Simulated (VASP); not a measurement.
Wanted: the native input for a VASP 6.6.1 run.

```
Task                   : band structure
Functional             : PBEsol
Potentials or basis    : VASP PAW PBE potentials, release 64 (Ce, Zn, Ni)
Cutoff                 : 520 eV
k mesh                 : 5 × 5 × 5
Occupations            : fermi-dirac, width 0.05 eV
Spin                   : collinear spin, ferromagnetic start
Starting moments       : [1.0, 0.0, 0.0, 1.0] μB
Further INCAR settings : ALGO = Normal; EDIFF = 1e-06
```

The system is CeZn2Ni.

```
Ce Zn Ni
1.0
     3.86439    0.00000    0.00000
     0.00000    3.86439    0.00000
     0.00000    0.00000    4.91927
Ce Zn Ni
1 2 1
Direct
  0.00000 0.00000 0.00000
  0.00000 0.50000 0.50000
  0.50000 0.00000 0.50000
  0.50000 0.50000 0.00000
```

The cell comes from a database or a generator and needn't be the stable form of this composition.

The input as run:

POSCAR

```
CeZn2Ni
1.0
    3.8643900000      0.0000000000      0.0000000000
    0.0000000000      3.8643900000      0.0000000000
    0.0000000000      0.0000000000      4.9192680000
Ce Zn Ni
1 2 1
Direct
    0.0000000000      0.0000000000      0.0000000000
    0.0000000000      0.5000000000      0.5000000000
    0.5000000000      0.0000000000      0.5000000000
    0.5000000000      0.5000000000      0.0000000000
```

INCAR.step1

```
  PREC = Accurate
  ENCUT = 520
  EDIFF = 1E-6
  ISMEAR = -1
  SIGMA = 0.05
  LREAL = F
  LASPH = T
  NELM = 100
  ALGO = Normal
  ISIF = 2
  LWAVE = F
  LCHARG = T
  ISPIN = 2
  MAGMOM = 1 0 0 1
  LORBIT = 11
  LMAXMIX = 6
  GGA = PS
```

KPOINTS.step1

```
Automatic mesh
0
Gamma
  5 5 5
```

INCAR.step2

```
  PREC = Accurate
  ENCUT = 520
  EDIFF = 1E-6
  ISMEAR = 0
  SIGMA = 0.05
  LREAL = F
  LASPH = T
  NELM = 100
  ALGO = Normal
  ISIF = 2
  LWAVE = F
  LCHARG = F
  ISPIN = 2
  MAGMOM = 1 0 0 1
  LORBIT = 11
  LMAXMIX = 6
  GGA = PS
  ICHARG = 11
```

KPOINTS.step2

```
path GXMGZRAZ,XR,MA
15
line-mode
reciprocal
 0.0000000000  0.0000000000  0.0000000000  G
 0.0000000000  0.5000000000  0.0000000000  X

 0.0000000000  0.5000000000  0.0000000000  X
 0.5000000000  0.5000000000  0.0000000000  M

 0.5000000000  0.5000000000  0.0000000000  M
 0.0000000000  0.0000000000  0.0000000000  G

 0.0000000000  0.0000000000  0.0000000000  G
 0.0000000000  0.0000000000  0.5000000000  Z

 0.0000000000  0.0000000000  0.5000000000  Z
 0.0000000000  0.5000000000  0.5000000000  R

 0.0000000000  0.5000000000  0.5000000000  R
 0.5000000000  0.5000000000  0.5000000000  A

 0.5000000000  0.5000000000  0.5000000000  A
 0.0000000000  0.0000000000  0.5000000000  Z

 0.0000000000  0.5000000000  0.0000000000  X
 0.0000000000  0.5000000000  0.5000000000  R

 0.5000000000  0.5000000000  0.0000000000  M
 0.5000000000  0.5000000000  0.5000000000  A
```

Potentials or basis: VASP PAW PBE potentials, release 64 (Ce, Zn, Ni).

Launch:

```console
$ cat potpaw_PBE.64/Ce/POTCAR potpaw_PBE.64/Zn/POTCAR potpaw_PBE.64/Ni/POTCAR > POTCAR
$ cp INCAR.step1 INCAR
$ cp KPOINTS.step1 KPOINTS
$ mpirun -np 1 vasp_std > vasp.out
$ cp INCAR.step2 INCAR
$ cp KPOINTS.step2 KPOINTS
$ mpirun -np 1 vasp_std > vasp.out
```

It gave:

```
Band gap along the path : none (metal or under the smearing width)
Net moment              : -0.03 μB per cell
```

Caveat: the log is that of the step along the path at fixed density, whose energy, stress, charges and moments have no meaning; the magnetic or orbital state may not be the lowest; spin-orbit coupling is left out, which moves the levels of the heavy elements; without U or exact exchange the f levels are misplaced, which can close gaps and shift moments and volumes.

Run time: 12 min on 1 thread of Intel(R) Xeon(R) Platinum 8488C (Sapphire Rapids), with other jobs on the host, peak memory 0.58 GiB.
